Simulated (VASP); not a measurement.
# Li2Pd (P6/mmm) in VASP: further runs

Runs on Li2Pd. Level: r2SCAN. Tasks: single point.

Program: VASP 6.6.1. These are calculated values, not measurements. Logs are shortened: lines on timing, memory, paths and dates and some standing lists are left out, and cuts for length are marked.

## 1. The cell of the first run

Symmetry: P6/mmm, No. 191, hexagonal system. Conventional cell: a = 4.329 Å, b = 4.329 Å, c = 2.706 Å, α = 90.00°, β = 90.00°, γ = 120.00°. Li (site symmetry -6m2) has 5 Li at 2.50 to 2.71 Å and 6 Pd at 2.84 Å within 3.3 Å. Within 3.6 Å of Pd (site symmetry 6/mmm) lie 2 Pd at 2.71 Å and 12 Li at 2.84 Å.

## 2. Single point, r2SCAN (14.64 Å³/atom)

POSCAR

```
Li2Pd
1.0
    4.3292885399      0.0000000000      0.0000000000
   -2.1646442700      3.7492738559      0.0000000000
    0.0000000000      0.0000000000      2.7057721715
Li Pd
2 1
Direct
    0.3333333333      0.6666666667      0.5000000000
    0.6666666667      0.3333333333      0.5000000000
    0.0000000000      0.0000000000      0.0000000000
```

INCAR.step1

```
SYSTEM = Li2Pd
ALGO     = Normal         ! electronic algorithm
EDIFF    = 1E-4           ! SCF threshold, eV
ENCUT    = 520            ! plane-wave cutoff, eV
GGA      = PE             ! functional
ISMEAR   = 0              ! smearing method
LASPH    = .True.         ! aspherical terms in the spheres
LCHARG   = .False.        ! write CHGCAR
LREAL    = .False.        ! projectors in reciprocal space
LWAVE    = .True.         ! write WAVECAR
NBANDS   = 15             ! bands
NELM     = 100            ! most SCF steps
PREC     = Accurate       ! precision mode
SIGMA    = 0.1            ! smearing width, eV
```

INCAR.step2

```
SYSTEM = Li2Pd
ALGO     = Normal         ! electronic algorithm
EDIFF    = 1E-6           ! SCF threshold, eV
ENCUT    = 520            ! plane-wave cutoff, eV
ISIF     = 2              ! what is computed and relaxed
ISMEAR   = 0              ! smearing method
ISTART   = 1            
LASPH    = .True.         ! aspherical terms in the spheres
LCHARG   = .False.        ! write CHGCAR
LMIXTAU  = .True.       
LREAL    = .False.        ! projectors in reciprocal space
LWAVE    = .False.        ! write WAVECAR
METAGGA  = R2SCAN         ! meta-GGA
NBANDS   = 15             ! bands
NELM     = 100            ! most SCF steps
PREC     = Accurate       ! precision mode
SIGMA    = 0.1            ! smearing width, eV
```

KPOINTS

```
k-points
0
Gamma
  12 12 16
  0 0 0
```

Potentials or basis: VASP PAW PBE potentials, release 64 (Li_sv, Pd).

On the command line:

```
cat potpaw_PBE.64/Li_sv/POTCAR potpaw_PBE.64/Pd/POTCAR > POTCAR
cp INCAR.step1 INCAR
mpirun -np 1 vasp_std > vasp.out
cp INCAR.step2 INCAR
mpirun -np 1 vasp_std > vasp.out
```

OUTCAR:

```text
SYSTEM = Li2Pd
   EDIFF = 1E-6
   ENCUT = 520
   ISIF = 2
   ISMEAR = 0
   ISTART = 1
   LASPH = .True.
   LREAL = .False.
   METAGGA = R2SCAN
   NELM = 100
   PREC = Accurate

 ion  position               nearest neighbor table
   1  0.333  0.667  0.500-   2 2.50   2 2.50   2 2.50   3 2.84   3 2.84   3 2.84   3 2.84   3 2.84
                             3 2.84
   2  0.667  0.333  0.500-   1 2.50   1 2.50   1 2.50   3 2.84   3 2.84   3 2.84   3 2.84   3 2.84
                             3 2.84
   3  0.000  0.000  0.000-   1 2.84   2 2.84   1 2.84   2 2.84   2 2.84   2 2.84   1 2.84   1 2.84
                             2 2.84   2 2.84   1 2.84   1 2.84

  LATTYP: Found a hexagonal cell.
 ALAT       =     4.3292885399
 C/A-ratio  =     0.6249923392

  Lattice vectors:

 A1 = (   4.3292885399,   0.0000000000,   0.0000000000)
 A2 = (  -2.1646442700,   3.7492738559,   0.0000000000)
 A3 = (   0.0000000000,   0.0000000000,   2.7057721715)

Analysis of symmetry for initial positions (statically):
=====================================================================
 Subroutine PRICEL returns:
 Original cell was already a primitive cell.

 Routine SETGRP: Setting up the symmetry group for a
 hexagonal supercell.

 Subroutine GETGRP returns: Found 24 space group operations
 (whereof 24 operations were pure point group operations)
 out of a pool of 24 trial point group operations.

The static configuration has the point symmetry D_6h.

Analysis of symmetry for dynamics (positions and initial velocities):
=====================================================================
 Subroutine PRICEL returns:
 Original cell was already a primitive cell.

 Routine SETGRP: Setting up the symmetry group for a
 hexagonal supercell.

 Subroutine GETGRP returns: Found 24 space group operations
 (whereof 24 operations were pure point group operations)
 out of a pool of 24 trial point group operations.

The dynamic configuration has the point symmetry D_6h.

 Subroutine INISYM returns: Found 24 space group operations
 (whereof 24 operations are pure point group operations),
 and found     1 'primitive' translations

----------------------------------------------------------------------------------------

                                     Primitive cell

  volume of cell :      43.9193

  direct lattice vectors                    reciprocal lattice vectors
     4.329288540  0.000000000  0.000000000     0.230984835  0.133359157  0.000000000
    -2.164644270  3.749273856  0.000000000     0.000000000  0.266718314  0.000000000
     0.000000000  0.000000000  2.705772172     0.000000000  0.000000000  0.369580266

  length of vectors
     4.329288540  4.329288540  2.705772172     0.266718314  0.266718314  0.369580266

  position of ions in fractional coordinates (direct lattice)
     0.333333333  0.666666667  0.500000000
     0.666666667  0.333333333  0.500000000
     0.000000000  0.000000000  0.000000000

  ion indices of the primitive-cell ions
   primitive index   ion index
                 1           1
                 2           2
                 3           3

----------------------------------------------------------------------------------------

 KPOINTS: k-points

Automatic generation of k-mesh.
 Grid dimensions read from file:
 generate k-points for:   12   12   16

 Generating k-lattice:

  Cartesian coordinates                     Fractional coordinates (reciprocal lattice)
     0.019248736  0.011113263  0.000000000     0.083333333  0.000000000  0.000000000
     0.000000000  0.022226526  0.000000000     0.000000000  0.083333333  0.000000000
     0.000000000  0.000000000  0.023098767     0.000000000  0.000000000  0.062500000

  Length of vectors
     0.022226526  0.022226526  0.023098767

  Shift w.r.t. Gamma in fractional coordinates (k-lattice)
     0.000000000  0.000000000  0.000000000

 Subroutine IBZKPT returns following result:
 ===========================================

 Found    171 irreducible k-points:

 Following reciprocal coordinates:
            Coordinates               Weight
  0.000000  0.000000  0.000000      1.000000
  0.083333 -0.000000  0.000000      6.000000
  0.166667  0.000000  0.000000      6.000000
  0.250000  0.000000  0.000000      6.000000
  0.333333  0.000000  0.000000      6.000000
  0.416667 -0.000000  0.000000      6.000000
[... 16 lines left out ...]
  0.250000  0.000000  0.062500     12.000000
  0.333333  0.000000  0.062500     12.000000
 [... further k-points ...]
   k-points           NKPTS =    171   k-points in BZ     NKDIM =    171   number of bands    NBANDS=     15
   number of dos      NEDOS =    301   number of ions     NIONS =      3
   total plane-waves  NPLWV =  20480
   dimension x,y,z NGX =    32 NGY =   32 NGZ =   20
   dimension x,y,z NGXF=    64 NGYF=   64 NGZF=   40
   ions per type =               2   1
   NGX,Y,Z   is equivalent  to a cutoff of  12.29, 12.29, 12.29 a.u.
   NGXF,Y,Z  is equivalent  to a cutoff of  24.58, 24.58, 24.58 a.u.
 SYSTEM =  Li2Pd
   PREC   = accura    normal or accurate (medium, high low for compatibility)
   ISTART =      1    job   : 0-new  1-cont  2-samecut
   ICHARG =      0    charge: 1-file 2-atom 10-const
   ISPIN  =      1    spin polarized calculation?
   LNONCOLLINEAR =      F non collinear calculations
   LSORBIT =      F    spin-orbit coupling
   LASPH  =      T    aspherical Exc in radial PAW
   ENCUT  =  520.0 eV  38.22 Ry    6.18 a.u.   8.05  8.05  5.03*2*pi/ulx,y,z
   NELM   =    100;   NELMIN=  2; NELMDL=  0     # of ELM steps
   EDIFF  = 0.1E-05   stopping-criterion for ELM
   LREAL  =      F    real-space projection
   EDIFFG = 0.1E-04   stopping-criterion for IOM
   NSW    =      0    number of steps for IOM
   IBRION =     -1    ionic relax: 0-MD 1-quasi-New 2-CG
   NFREE  =      0    steps in history (QN), initial steepest desc. (CG)
   ISIF   =      2    stress and relaxation
   ISYM   =      2    0-nonsym 1-usesym 2-fastsym
   POTIM  = 0.5000    time-step for ionic-motion
   TEBEG  =    0.0;   TEEND  =   0.0 temperature during run
   PSTRESS=    0.0 pullay stress
   NELECT =      16.0000    total number of electrons
   NUPDOWN=      -1.0000    fix difference up-down
   EMIN   =  10.00;   EMAX   =-10.00  energy-range for DOS
   EFERMI =   0.00;   METHOD = LEGACY
   ISMEAR =     0;   SIGMA  =   0.10  broadening in eV -4-tet -1-fermi 0-gaus
   EFERMI_NEDOS =   21; number of points for ismear=-14 and -15
   IALGO  =     38    algorithm
   IMIX   =      4    mixing-type and parameters
     AMIX     =   0.40;   BMIX     =  1.00
     AMIX_MAG =   1.60;   BMIX_MAG =  1.00
  volume/ion in A,a.u.               =      14.64        98.79
  Fermi-wavevector in a.u.,A,eV,Ry     =   1.169221  2.209507 18.600214  1.367077
  Thomas-Fermi vector in A             =   2.305697
   LORBIT       =      0    0 simple, 1 ext, 2 COOP (PROOUT), +10 PAW based schemes
   METAGGA = R2SCAN    functional components
   LHFCALC =     F    Hartree Fock is set to
   AEXX    =    0.0000 exact exchange contribution
   IVDW    =     0    specifies the selected vdW correction
   LEPSILON=     F    determine dielectric tensor
   LRPA    =     F    only Hartree local field effects (RPA)
 non-spin polarized calculation
 Gauss-broadening in eV      SIGMA  =   0.10
  energy-cutoff  :      520.00
  volume of cell :       43.92
 maximum number of plane-waves:      1203
   NGX = 17   NGY = 17   NGZ = 11

 number of electron      16.0000002 magnetization

 Free energy of the ion-electron system (eV)
  ---------------------------------------------------
  ext. energy  EPLUGINS =         0.00000000
  ---------------------------------------------------
  free energy    TOTEN  =       -28.77725576 eV

  energy without entropy =      -28.77400705  energy(sigma->0) =      -28.77563141

 E-fermi :   4.1950     XC(G=0): -10.3283

 val. band max:        4.1594834605   @ k =   0.4167   0.1667   0.3750
 cond. band min:       4.2180819081   @ k =   0.3333   0.0833   0.1250
 fundamental gap:      0.0585984475
 Fermi energy:         4.1949538810

 k-point     1 :       0.0000    0.0000    0.0000
  band No.  band energies     occupation
      1     -43.4217      2.00000
      2     -43.3476      2.00000
      3      -1.1608      2.00000
      4       0.4175      2.00000
      5       1.1698      2.00000
      6       1.1698      2.00000
      7       3.1098      2.00000
      8       3.1098      2.00000
      9       8.2006      0.00000
     10       8.2007      0.00000
     11       9.8402      0.00000
     12       9.8405      0.00000
     13      13.5535      0.00000
     14      14.4401      0.00000
     15      16.9819      0.00000

 k-point     2 :       0.0833   -0.0000    0.0000
  band No.  band energies     occupation
      1     -43.4206      2.00000
      2     -43.3487      2.00000
      3      -1.1067      2.00000
      4       0.4299      2.00000
      5       1.1677      2.00000
      6       1.2068      2.00000
      7       3.1053      2.00000
      8       3.1089      2.00000
      9       7.5327      0.00000
     10       7.7182      0.00000
     11      10.2884      0.00000
     12      10.4228      0.00000
     13      13.7220      0.00000
     14      14.7213      0.00000
     15      17.0798      0.00000
[... 365 lines left out ...]
      3      -0.6298      2.00000
      4       0.6090      2.00000
      5       1.2196      2.00000
      6       1.5008      2.00000
      7       2.9261      2.00000
      8       2.9553      2.00000
      9       5.3634      0.00000
     10       6.3558      0.00000
     11      11.0454      0.00000
     12      12.8641      0.00000
     13      14.7918      0.00000
     14      16.4707      0.00000
     15      17.5837      0.00000

 k-point    24 :       0.3333    0.0000    0.0625
  band No.  band energies     occupation
      1     -43.4050      2.00000
      2     -43.3625      2.00000
      3      -0.4020      2.00000
      4       0.7108      2.00000
      5       1.3407      2.00000
      6       1.6885      2.00000
      7       2.8784      2.00000
      8       2.9363      2.00000
      9       4.2916      0.17190
     10       5.7540      0.00000
     11      11.1313      0.00000
     12      14.2447      0.00000
     13      15.5766      0.00000
     14      17.3243      0.00000
     15      18.7767      0.00000

 [... further k-points ...]

------------------------ aborting loop because EDIFF is reached ----------------------------------------

  FORCE on cell =-STRESS in cart. coord.  units (eV):
  Direction    XX          YY          ZZ          XY          YZ          ZX
  --------------------------------------------------------------------------------------
  -------------------------------------------------------------------------------------
  Total       -0.9250803     -0.9250803     -0.7720622      0.0000000     -0.0000000      0.0000000
  in kB      -33.7469937    -33.7469937    -28.1648816      0.0000000     -0.0000000      0.0000000
  external PRESSURE =     -31.8862896 kB  Pullay stress =       0.0000000 kB

 VOLUME and BASIS-vectors are now :
 -----------------------------------------------------------------------------
  energy-cutoff  :      520.00
  volume of cell :       43.92
      direct lattice vectors                 reciprocal lattice vectors
     4.329288540  0.000000000  0.000000000     0.230984835  0.133359157  0.000000000
    -2.164644270  3.749273856  0.000000000     0.000000000  0.266718314  0.000000000
     0.000000000  0.000000000  2.705772172     0.000000000  0.000000000  0.369580266

 POSITION                                       TOTAL-FORCE (eV/Angst)
 -----------------------------------------------------------------------------------
     -0.00000      2.49952      1.35289        -0.000000      0.000000      0.000000
      2.16464      1.24976      1.35289         0.000000      0.000000      0.000000
      0.00000      0.00000      0.00000        -0.000000      0.000000      0.000000
 -----------------------------------------------------------------------------------
    total drift:                                0.000000     -0.000000     -0.000000

  FREE ENERGIE OF THE ION-ELECTRON SYSTEM (eV)
  ---------------------------------------------------
  free  energy   TOTEN  =       -28.7772557638 eV

  energy  without entropy=      -28.7740070514  energy(sigma->0) =      -28.77563141
```

Run time: 6.4 min. Hardware: 1 thread of Intel Xeon 8259CL, shared host; peak memory 0.25 GiB.

What came out:

* Free energy: -28.7773 eV
* Band gap on the k mesh: zero (bands 8 and 9 overlap by 2.77 eV)

Caveat: the cutoff is under 1.25 times the usual one of these potentials, so pressure, stress and relaxed cells hold a basis-set (Pulay) error; the PAW data sets were made with another functional, which shifts forces and pressure a little.

## 3. Single point, r2SCAN (15.19 Å³/atom)

This run uses another cell than the first one, of 15.19 Å³/atom.

POSCAR

```
Li2Pd
1.0
    4.3948370971      0.0000000000      0.0000000000
   -2.1974185485      3.8060405716      0.0000000000
    0.0000000000      0.0000000000      2.7247430013
Li Pd
2 1
Direct
    0.3333333333      0.6666666667      0.5000000000
    0.6666666667      0.3333333333      0.5000000000
    0.0000000000      0.0000000000      0.0000000000
```

INCAR.step1

```
PREC     = Accurate       # precision mode
ENCUT    = 520            # plane-wave cutoff, eV
ISMEAR   = 0              # smearing method
SIGMA    = 0.1            # smearing width, eV
LREAL    = F              # projectors in reciprocal space
LASPH    = T              # aspherical terms in the spheres
NELM     = 100            # most SCF steps
NBANDS   = 15             # bands
GGA      = PE             # functional
ALGO     = Normal         # electronic algorithm
EDIFF    = 1E-4           # SCF threshold, eV
LWAVE    = T              # write WAVECAR
LCHARG   = F              # write CHGCAR
```

INCAR.step2

```
PREC     = Accurate       # precision mode
ENCUT    = 520            # plane-wave cutoff, eV
EDIFF    = 1E-6           # SCF threshold, eV
ISMEAR   = 0              # smearing method
SIGMA    = 0.1            # smearing width, eV
LREAL    = F              # projectors in reciprocal space
LASPH    = T              # aspherical terms in the spheres
NELM     = 100            # most SCF steps
ALGO     = Normal         # electronic algorithm
ISIF     = 2              # what is computed and relaxed
LWAVE    = F              # write WAVECAR
LCHARG   = T              # write CHGCAR
METAGGA  = R2SCAN         # meta-GGA
LMIXTAU  = T            
LELF     = T              # ELF
LVHAR    = T            
NBANDS   = 15             # bands
ISTART   = 1
```

KPOINTS

```
regular mesh
0
Gamma
  12 12 16
```

Potentials or basis: VASP PAW PBE potentials, release 64 (Li_sv, Pd).

On the command line:

```
cat potpaw_PBE.64/Li_sv/POTCAR potpaw_PBE.64/Pd/POTCAR > POTCAR
cp INCAR.step1 INCAR
mpirun -np 1 vasp_std > vasp.out
cp INCAR.step2 INCAR
mpirun -np 1 vasp_std > vasp.out
```

Run time: 7.4 min. Hardware: 1 thread of Intel Xeon 8259CL, shared host; peak memory 0.26 GiB.

The run converged. Its results:

| Property | Result |
| --- | --- |
| Free energy | -28.7416 eV |
| Band gap on the k mesh | zero (bands 8 and 9 overlap by 2.76 eV) |

Levels at points of the mesh, in eV from the Fermi level:
```csv
k point,band 4,band 5,band 6,band 7,band 8,band 9,band 10,band 11,band 12,band 13
"(0.00, 0.00, 0.00)",-3.65,-2.91,-2.91,-1.04,-1.04,3.89,3.89,5.46,5.46,9.07
"(0.50, 0.00, 0.00)",-3.31,-2.22,-1.94,-1.81,-1.10,-1.06,0.77,6.67,12.09,12.86
"(0.00, 0.00, 0.50)",-3.20,-3.03,-2.08,-2.08,0.93,1.82,7.16,7.16,7.65,10.28
"(0.50, 0.00, 0.50)",-3.36,-2.44,-1.79,-1.16,0.88,1.58,3.91,6.92,7.22,7.42
```

Caveat: the cutoff is under 1.25 times the usual one of these potentials, so pressure, stress and relaxed cells hold a basis-set (Pulay) error; the PAW data sets were made with another functional, which shifts forces and pressure a little.
